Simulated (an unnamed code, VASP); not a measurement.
# Al2O3 (amorphous Al2O3): VASP beside the unnamed code

Wanted: the spread between two codes on one cell, functional and k mesh. Of the first pair: The structure shown is the start of the unnamed-code relaxation below; VASP solves that cell, so the two are compared at the walk's first step.

Program: the unnamed code. Level of theory: plane waves, with VASP 6.6.1 beside it; revPBE. Results are calculated unless marked as measured.

**1. Starting point**

The cell holds 155 atoms: 62 Al and 93 O. Cell: a = 12.051 Å, b = 12.051 Å, c = 12.051 Å, α = 90.0°, β = 90.0°, γ = 90.0°. As first built, before any earlier steps moved the atoms or strained the cell (in the runner's words): 155 atoms (62 Al, 93 O) placed at random at 3 g/cm^3, melted at 5000 K for 10 ps at fixed volume with the Morse and Coulomb pair potential with partial charges (Pedone, Malavasi, Menziani, Cormack and Segre, J. Phys. Chem. B 110, 11780 (2006)). Quenched from 5000 K to 300 K at 20 K/ps and fixed volume, held 5 ps, then minimised at fixed cell.

**2. The unnamed code: relaxation, revPBE**

The unnamed code runs on its default PAW (the set named soft_2) files.

The two programs are compared at the cell with which this relaxation starts, whose forces are those of its first step.

Contents of input.yaml:

```yaml
crystal:
  lattice:
    - [12.051, 0.0, 0.0]
    - [0.0, 12.051, 0.0]
    - [0.0, 0.0, 12.051]
  atoms:
    - { symbol: Al, position: [0.59962, 0.05038, 0.40049] }
    - { symbol: Al, position: [0.37588, 0.01272, 0.24359] }
    - { symbol: Al, position: [0.98226, 0.89089, 0.69594] }
    - { symbol: Al, position: [0.04778, 0.67049, 0.5627] }
    - { symbol: Al, position: [0.34214, 0.23974, 0.16924] }
    - { symbol: Al, position: [0.28967, 0.58222, 0.3005] }
    - { symbol: Al, position: [0.24516, 0.89934, 0.69224] }
    - { symbol: Al, position: [0.10485, 0.60683, 0.09423] }
    - { symbol: Al, position: [0.56158, 0.29816, 0.16962] }
    - { symbol: Al, position: [0.78771, 0.87732, 0.36572] }
    - { symbol: Al, position: [0.46069, 0.67672, 0.96519] }
    - { symbol: Al, position: [0.01071, 0.93326, 0.3355] }
    - { symbol: Al, position: [0.8361, 0.11708, 0.75277] }
    - { symbol: Al, position: [0.22501, 0.82409, 0.31036] }
    - { symbol: Al, position: [0.81355, 0.47612, 0.84936] }
    - { symbol: Al, position: [0.2227, 0.64735, 0.70678] }
    - { symbol: Al, position: [0.99079, 0.68348, 0.32403] }
    - { symbol: Al, position: [0.21172, 0.12105, 0.38195] }
    - { symbol: Al, position: [0.29487, 0.44375, 0.49728] }
    - { symbol: Al, position: [0.86385, 0.52784, 0.1912] }
    - { symbol: Al, position: [0.9273, 0.05221, 0.10883] }
    - { symbol: Al, position: [0.63267, 0.1667, 0.58871] }
    - { symbol: Al, position: [0.69202, 0.97938, 0.95106] }
    - { symbol: Al, position: [0.48802, 0.59985, 0.71927] }
    - { symbol: Al, position: [0.10411, 0.11679, 0.73554] }
    - { symbol: Al, position: [0.74277, 0.35313, 0.62413] }
    - { symbol: Al, position: [0.57998, 0.83146, 0.53357] }
    - { symbol: Al, position: [0.07786, 0.52786, 0.88014] }
    - { symbol: Al, position: [0.89058, 0.7097, 0.87398] }
    - { symbol: Al, position: [0.40801, 0.48522, 0.11539] }
[... 119 atom lines left out ...]
    - { symbol: O, position: [0.22736, 0.84662, 0.17243] }
    - { symbol: O, position: [0.19135, 0.13484, 0.84897] }
    - { symbol: O, position: [0.28347, 0.34555, 0.9066] }
    - { symbol: O, position: [0.14722, 0.25132, 0.41588] }
    - { symbol: O, position: [0.98285, 0.8208, 0.82894] }
    - { symbol: O, position: [0.29948, 0.85983, 0.56072] }
kpoints:
  mp_grid: { grid: [1, 1, 1] }
hamiltonian:
  xc: revpbe
scf:
  occupations: { method: gaussian, width: 0.05 }
output:
  forces: true
relax:
  f_tol: 0.05
  max_steps: 150
  cell: {}
```

Started as:

```sh
dft run input.yaml --threads 4 --pin off --max-ram 8192MiB --backend cpu --events-out ev --progress --plain --runs-dir out
```

Numbers of over 12 decimals in the logs are rounded to 6 here.

The program printed:

```text
Engine: dft, x86_64-unknown-linux-gnu
Pseudopotentials: kind: paw
Pseudopotential: Al, paw, valence charge 3, recommended cutoff 420 eV (normal), Al.paw
Pseudopotential: O, paw, valence charge 6, recommended cutoff 420 eV (normal), O.paw
Functional definition: revPBE
  parameter kappa = 1.245
  parameter beta = 0.066725
  exchange = pbe_x(kappa = kappa, mu = beta*pi^2/3)
  correlation = pbe_c(beta = beta)
Crystal: 155 atoms, lattice volume = 1750.126 Å³
Basis set: ecut = 420 eV, 34265 PW (Γ), exchange–correlation on 162×162×162 points (8 copies of the dense FFT grid, shifted against one another)
Bands: 527, of which v1, the nominal top of the filled ones, is band 372 counted from 1 (371 counted from 0)
Symmetry: 1 space group operations
Space group: P1 (ITA 1), of the structure as read, at distance tolerance 1.2e-4 Å
k-points: 1
Non-local potential: Al, projectors of the file, l = 0: 2, l = 1: 2, l = 2: 1
Non-local potential: O, projectors of the file, l = 0: 2, l = 1: 2, l = 2: 1
PAW form: soft (Blöchl's): semilocal exchange-correlation on the pseudo side does not see the compensation charge
PAW frozen core: Al, regenerated for the run's functional, and the local potential with it (the file was generated under x = pbe(κ = 0.804, μ = 0.219515), c = pbe(β = 0.066725))
PAW frozen core: O, regenerated for the run's functional, and the local potential with it (the file was generated under x = pbe(κ = 0.804, μ = 0.219515), c = pbe(β = 0.066725))
PAW one-centre angular grid: Al, 110 points (default); XC on 64 Gauss nodes
PAW one-centre angular grid: O, 110 points (default); XC on 64 Gauss nodes
Initial density: superposition of atomic densities (neutral atoms: chi_scale 0, normalization atom), corrected by the library's trained network
Initial wavefunctions: pseudopotential atomic-orbital guess
Functional: x = revpbe(κ = 1.245, μ = 0.219515), c = pbe(β = 0.066725)
SCF iter   1: F=—  HF=-86551.119247 eV  |F-HF|=—  |Δ(HF+E_count)|=         —  Δρ=3.97e-3  dr2=3.60e-1  ethr=1.77e-3  ⟨swp⟩=6.0  Hψ=2374  notcnv=0  defer=65
preconditioner: auto → Resta (q_TF=auto, 2.366 Å⁻¹)  ε∞=3.3  [insulator: Δε(μ)=3.602 eV  Ē_g=15.811 eV  σ=0.050 eV  W_gap=1.00  n_scr=388 (ndim 8)  ℏωp=24.2 eV  f_vac=0.040  D(μ)=0.00/eV (n_scr^D=0)  ε∞_Penn≈3.3]
SCF iter   2: F=—  HF=-86551.063074 eV  |F-HF|=—  |Δ(HF+E_count)|=   5.62e-2  Δρ=1.99e-3  dr2=5.38e-2  ethr=4.84e-5  ⟨swp⟩=2.0  Hψ=894  notcnv=0  defer=148
SCF iter   3: F=—  HF=-86551.066604 eV  |F-HF|=—  |Δ(HF+E_count)|=   3.53e-3  Δρ=7.99e-4  dr2=1.67e-2  ethr=7.23e-6  ⟨swp⟩=2.0  Hψ=663  notcnv=0  defer=148
SCF iter   4: F=—  HF=-86551.068899 eV  |F-HF|=—  |Δ(HF+E_count)|=   2.30e-3  Δρ=2.37e-4  dr2=9.88e-4  ethr=2.25e-6  ⟨swp⟩=2.0  Hψ=669  notcnv=0  defer=148
SCF iter   5: F=—  HF=-86551.069535 eV  |F-HF|=—  |Δ(HF+E_count)|=   6.36e-4  Δρ=1.60e-4  dr2=3.74e-4  ethr=1.33e-7  ⟨swp⟩=2.0  Hψ=743  notcnv=0  defer=148
SCF iter   6: F=—  HF=-86551.069680 eV  |F-HF|=—  |Δ(HF+E_count)|=   1.45e-4  Δρ=2.69e-5  dr2=1.71e-5  ethr=5.03e-8  ⟨swp⟩=2.0  Hψ=683  notcnv=0  defer=148
SCF iter   7: F=—  HF=-86551.075424 eV  |F-HF|=—  |Δ(HF+E_count)|=   5.74e-3  Δρ=2.15e-5  dr2=5.98e-6  ethr=2.30e-9  ⟨swp⟩=2.0  Hψ=899  notcnv=0  defer=148
SCF iter   8: F=—  HF=-86551.075426 eV  |F-HF|=—  |Δ(HF+E_count)|=   1.76e-6  Δρ=8.35e-6  dr2=9.61e-7  ethr=8.03e-10  ⟨swp⟩=2.0  Hψ=726  notcnv=0  defer=148
SCF iter   9: F=-86551.075426 eV  HF=-86551.075426 eV  |F-HF|=4.49e-8  |Δ(HF+E_count)|=   6.63e-7  Δρ=2.08e-6  dr2=7.46e-8  ethr=1.34e-11  ⟨swp⟩=2.0  Hψ=1592  notcnv=0
SCF 1 converged in 9 iterations: F = -86551.075426 eV  dr2 = 7.46e-8
  greatest PAW one-centre occupation: 0.865 electrons in one spin orbital (limit 2), on the O atom at site 121 (counted from 0), in its partial waves of l = 0
relax step   1: F+E_penalty+E_count = -86551.07542645 eV  Δ(F+E_penalty+E_count) = +0.000e0 eV  max|allowed force component| = 1.570e0 eV/Å  Δτ_max = 0.0000 Å  P = +8.132 GPa  Ω = 1750.126 Å³  (9 SCF iters, dr2 threshold 1.00e-7 eV, accepted)
Crystal: 155 atoms, lattice volume = 1784.520 Å³
Basis set: ecut = 420 eV, 34881 PW (Γ), exchange–correlation on 162×162×162 points (8 copies of the dense FFT grid, shifted against one another)
Initial density: handed on by an earlier stage of this run
Initial wavefunctions: those handed on with the density
iter 1 solved again at ethr=6.94e-5 eV; its pass at ethr=3.10e-3 eV (dr2=5.16e-1 eV) is discarded
SCF iter   1: F=—  HF=-86553.376696 eV  |F-HF|=—  |Δ(HF+E_count)|=         —  Δρ=5.43e-3  dr2=5.12e-1  ethr=6.94e-5  ⟨swp⟩=8.0  Hψ=2240  notcnv=0
preconditioner: auto → Resta (q_TF=auto, 2.358 Å⁻¹)  ε∞=3.4  [insulator: Δε(μ)=3.325 eV  Ē_g=15.589 eV  σ=0.050 eV  W_gap=1.00  n_scr=388 (ndim 8)  ℏωp=24.0 eV  f_vac=0.049  D(μ)=0.00/eV (n_scr^D=0)  ε∞_Penn≈3.4]
[...]
- { symbol: Al, position: [0.641443, 0.517808, 0.052314] }
    - { symbol: Al, position: [0.044355, 0.246234, 0.519490] }
    - { symbol: Al, position: [0.120942, 0.360851, 0.323217] }
    - { symbol: Al, position: [0.175409, 0.073009, 0.989628] }
    - { symbol: Al, position: [0.636178, 0.790898, 0.803785] }
    - { symbol: Al, position: [0.489280, 0.306145, 0.414377] }
    - { symbol: Al, position: [0.787990, 0.280375, 0.163833] }
    - { symbol: Al, position: [0.705493, 0.251468, 0.913875] }
    - { symbol: Al, position: [0.302313, 0.872760, 0.063824] }
    - { symbol: Al, position: [0.916127, 0.461386, 0.451636] }
    - { symbol: Al, position: [0.285543, 0.248530, 0.599831] }
    - { symbol: Al, position: [0.976657, 0.295756, 0.867108] }
    - { symbol: Al, position: [0.854643, 0.045310, 0.527205] }
    - { symbol: Al, position: [0.850744, 0.861904, 0.107139] }
    - { symbol: O, position: [0.547786, 0.432203, 0.115065] }
    - { symbol: O, position: [0.948071, 0.147411, 0.511284] }
    - { symbol: O, position: [0.191870, 0.917696, 0.970320] }
    - { symbol: O, position: [0.362376, 0.248912, 0.729136] }
    - { symbol: O, position: [0.218192, 0.466646, 0.360524] }
    - { symbol: O, position: [0.460720, 0.297197, 0.271492] }
    - { symbol: O, position: [0.595233, 0.944247, 0.820495] }
    - { symbol: O, position: [0.371160, 0.976166, 0.699755] }
    - { symbol: O, position: [0.121302, 0.318771, 0.183381] }
    - { symbol: O, position: [0.898177, 0.184780, 0.164230] }
    - { symbol: O, position: [0.065371, 0.583356, 0.690488] }
    - { symbol: O, position: [0.474906, 0.205743, 0.092062] }
    - { symbol: O, position: [0.312808, 0.377515, 0.129511] }
    - { symbol: O, position: [0.878250, 0.996533, 0.673614] }
    - { symbol: O, position: [0.400438, 0.540153, 0.979574] }
    - { symbol: O, position: [0.379542, 0.995260, 0.089347] }
    - { symbol: O, position: [0.282504, 0.727202, 0.375605] }
    - { symbol: O, position: [0.444616, 0.455196, 0.765307] }
    - { symbol: O, position: [0.323796, 0.960298, 0.383182] }
    - { symbol: O, position: [0.138655, 0.212666, 0.635652] }
    - { symbol: O, position: [0.928590, 0.565902, 0.880722] }
    - { symbol: O, position: [0.773749, 0.482969, 0.707000] }
    - { symbol: O, position: [0.094107, 0.683294, 0.968014] }
    - { symbol: O, position: [0.722368, 0.828048, 0.164036] }
[...]
- { symbol: O, position: [0.602325, 0.0072834, 0.056481] }
    - { symbol: O, position: [0.298869, 0.134274, 0.263139] }
    - { symbol: O, position: [0.261498, 0.884081, 0.201533] }
    - { symbol: O, position: [0.195349, 0.124289, 0.849612] }
    - { symbol: O, position: [0.280116, 0.344310, 0.911661] }
    - { symbol: O, position: [0.147969, 0.242009, 0.412211] }
    - { symbol: O, position: [0.983692, 0.823780, 0.833100] }
    - { symbol: O, position: [0.287108, 0.854843, 0.559651] }
```

Run time: 1.7 min. Hardware: 4 threads of AMD EPYC 9R45 (Zen 5), shared host; peak memory 2.8 GiB.

**3. VASP: single point, revPBE, start cell, pair 1**

The same cell, functional, mesh and smearing now go to VASP, with its own data sets.

Lines of VASP's logs that name or quote its potential files are left out.

Contents of INCAR:

```
SYSTEM = Al2O3
PREC = Accurate
ENCUT = 520
EDIFF = 1E-06
NELM = 120
ISMEAR = 0
SIGMA = 0.05
LREAL = Auto
ALGO = Normal
GGA = RE
NBANDS = 480
LORBIT = 11
LWAVE = .FALSE.
LCHARG = .FALSE.
ISIF = 2
LASPH = .TRUE.
GGA_COMPAT = .FALSE.
EFERMI = MIDGAP
```

Contents of POSCAR:

```
Al2O3
1.0
   12.0510000000      0.0000000000      0.0000000000
    0.0000000000     12.0510000000      0.0000000000
    0.0000000000      0.0000000000     12.0510000000
Al O
62 93
Direct
    0.5996182889      0.0503775620      0.4004895859
    0.3758775205      0.0127209360      0.2435897436
    0.9822587337      0.8908887229      0.6959422455
    0.0477802672      0.6704920753      0.5627001909
    0.3421375819      0.2397394407      0.1692390673
    0.2896689071      0.5822172434      0.3004978840
    0.2451580782      0.8993361547      0.6922413078
    0.1048460709      0.6068293088      0.0942328437
    0.5615799519      0.2981578292      0.1696207784
    0.7877105634      0.8773213841      0.3657206871
    0.4606920588      0.6767239233      0.9651896108
    0.0107128039      0.9332586507      0.3354991287
    0.8360965895      0.1170774210      0.7527674052
    0.2250103726      0.8240892872      0.3103559871
    0.8135507427      0.4761181645      0.8493568998
    0.2227035101      0.6473487677      0.7067795204
    0.9907891461      0.6834785495      0.3240312007
    0.2117168700      0.1210521948      0.3819517053
    0.2948717949      0.4437474069      0.4972782342
    0.8638536221      0.5278400133      0.1912040495
    0.9273006390      0.0522114347      0.1088291428
    0.6326694880      0.1666998589      0.5887063314
    0.6920172600      0.9793793046      0.9510580035
    0.4880175919      0.5998506348      0.7192681105
    0.1041075429      0.1167869886      0.7355406190
    0.7427682350      0.3531325201      0.6241307775
    0.5799767654      0.8314579703      0.5335739773
    0.0778607584      0.5278566094      0.8801427267
    0.8905816945      0.7097004398      0.8739772633
    0.4080076342      0.4852211435      0.1153929135
[... 119 atom lines left out ...]
    0.2273587254      0.8466185379      0.1724338229
    0.1913534147      0.1348435814      0.8489668907
    0.2834702514      0.3455480873      0.9065969629
    0.1472159987      0.2513235416      0.4158824994
    0.9828478964      0.8208032528      0.8289436561
    0.2994772218      0.8598290598      0.5607169529
```

Contents of KPOINTS:

```
Automatic mesh
0
Gamma
1 1 1
0 0 0
```

The projector-augmented-wave data sets are Al and O (PBE family, release 64).

Started as:

```sh
export OMP_NUM_THREADS=4
mpirun -np 1 vasp_gam
```

The program printed:

```text
[banner, memory and clock lines left out]
running    1 mpi-ranks, on    1 nodes
[...]
Offloading initialized ...    1 GPUs detected
[...]
|                                                                             |
|               ----> ADVICE to this user running VASP <----                  |
|                                                                             |
|     You enforced a specific xc type in the INCAR file but a different       |
|     [... a line on the potential file left out ...]
|     I HOPE YOU KNOW WHAT YOU ARE DOING!                                     |
|                                                                             |

 LDA part: xc-table for (Slater+PW92), standard interpolation
 POSCAR, INCAR and KPOINTS ok, starting setup
[...]
entering main loop
       N       E                     dE             d eps       ncg     rms          rms(c)
DAV:   1     0.643821299406E+04    0.64382E+04   -0.43642E+05   984   0.153E+03
DAV:   2    -0.678062720737E+03   -0.71163E+04   -0.68602E+04  1176   0.363E+02
DAV:   3    -0.124876146722E+04   -0.57070E+03   -0.56679E+03  1120   0.108E+02
DAV:   4    -0.125925015088E+04   -0.10489E+02   -0.10446E+02  1144   0.161E+01
[...]
DAV:  16    -0.109024558320E+04   -0.56178E-06   -0.17645E-04  1120   0.379E-02    0.139E-02
DAV:  17    -0.109024558675E+04   -0.35554E-05   -0.85572E-05  1144   0.179E-02    0.115E-02
DAV:  18    -0.109024558694E+04   -0.18432E-06   -0.78365E-06  1088   0.468E-03
   1 F= -.10902456E+04 E0= -.10902456E+04  d E =0.000000E+00
```

Parts of OUTCAR (step 3):

```text
  FREE ENERGIE OF THE ION-ELECTRON SYSTEM (eV)
  ---------------------------------------------------
  free  energy   TOTEN  =     -1090.2455869365 eV

  energy  without entropy=    -1090.2455869365  energy(sigma->0) =    -1090.24558694

[... 2 further parts left out ...]
[key lines of the parts left out:]
E-fermi :   5.7847
```

The run ends at a pressure of 7.75 GPa, with forces up to 1.8 eV/Å.

(Continued in part 2 of 2.)

[Lines on the potential files, build, host, timing and source positions are cut from VASP's logs without a mark.]

[Logs are printed without paths, hosts, clocks, repeated set-up lines and the standing remarks that a program may print on its own settings, such as how far it seeks lower states.]

[Hosts, paths, dates, database ids (printed as entryN), source tags and the programs' standing remarks are cut or masked in the printed files.]

[VASP runs that did not converge can be left out without a line of their own.]
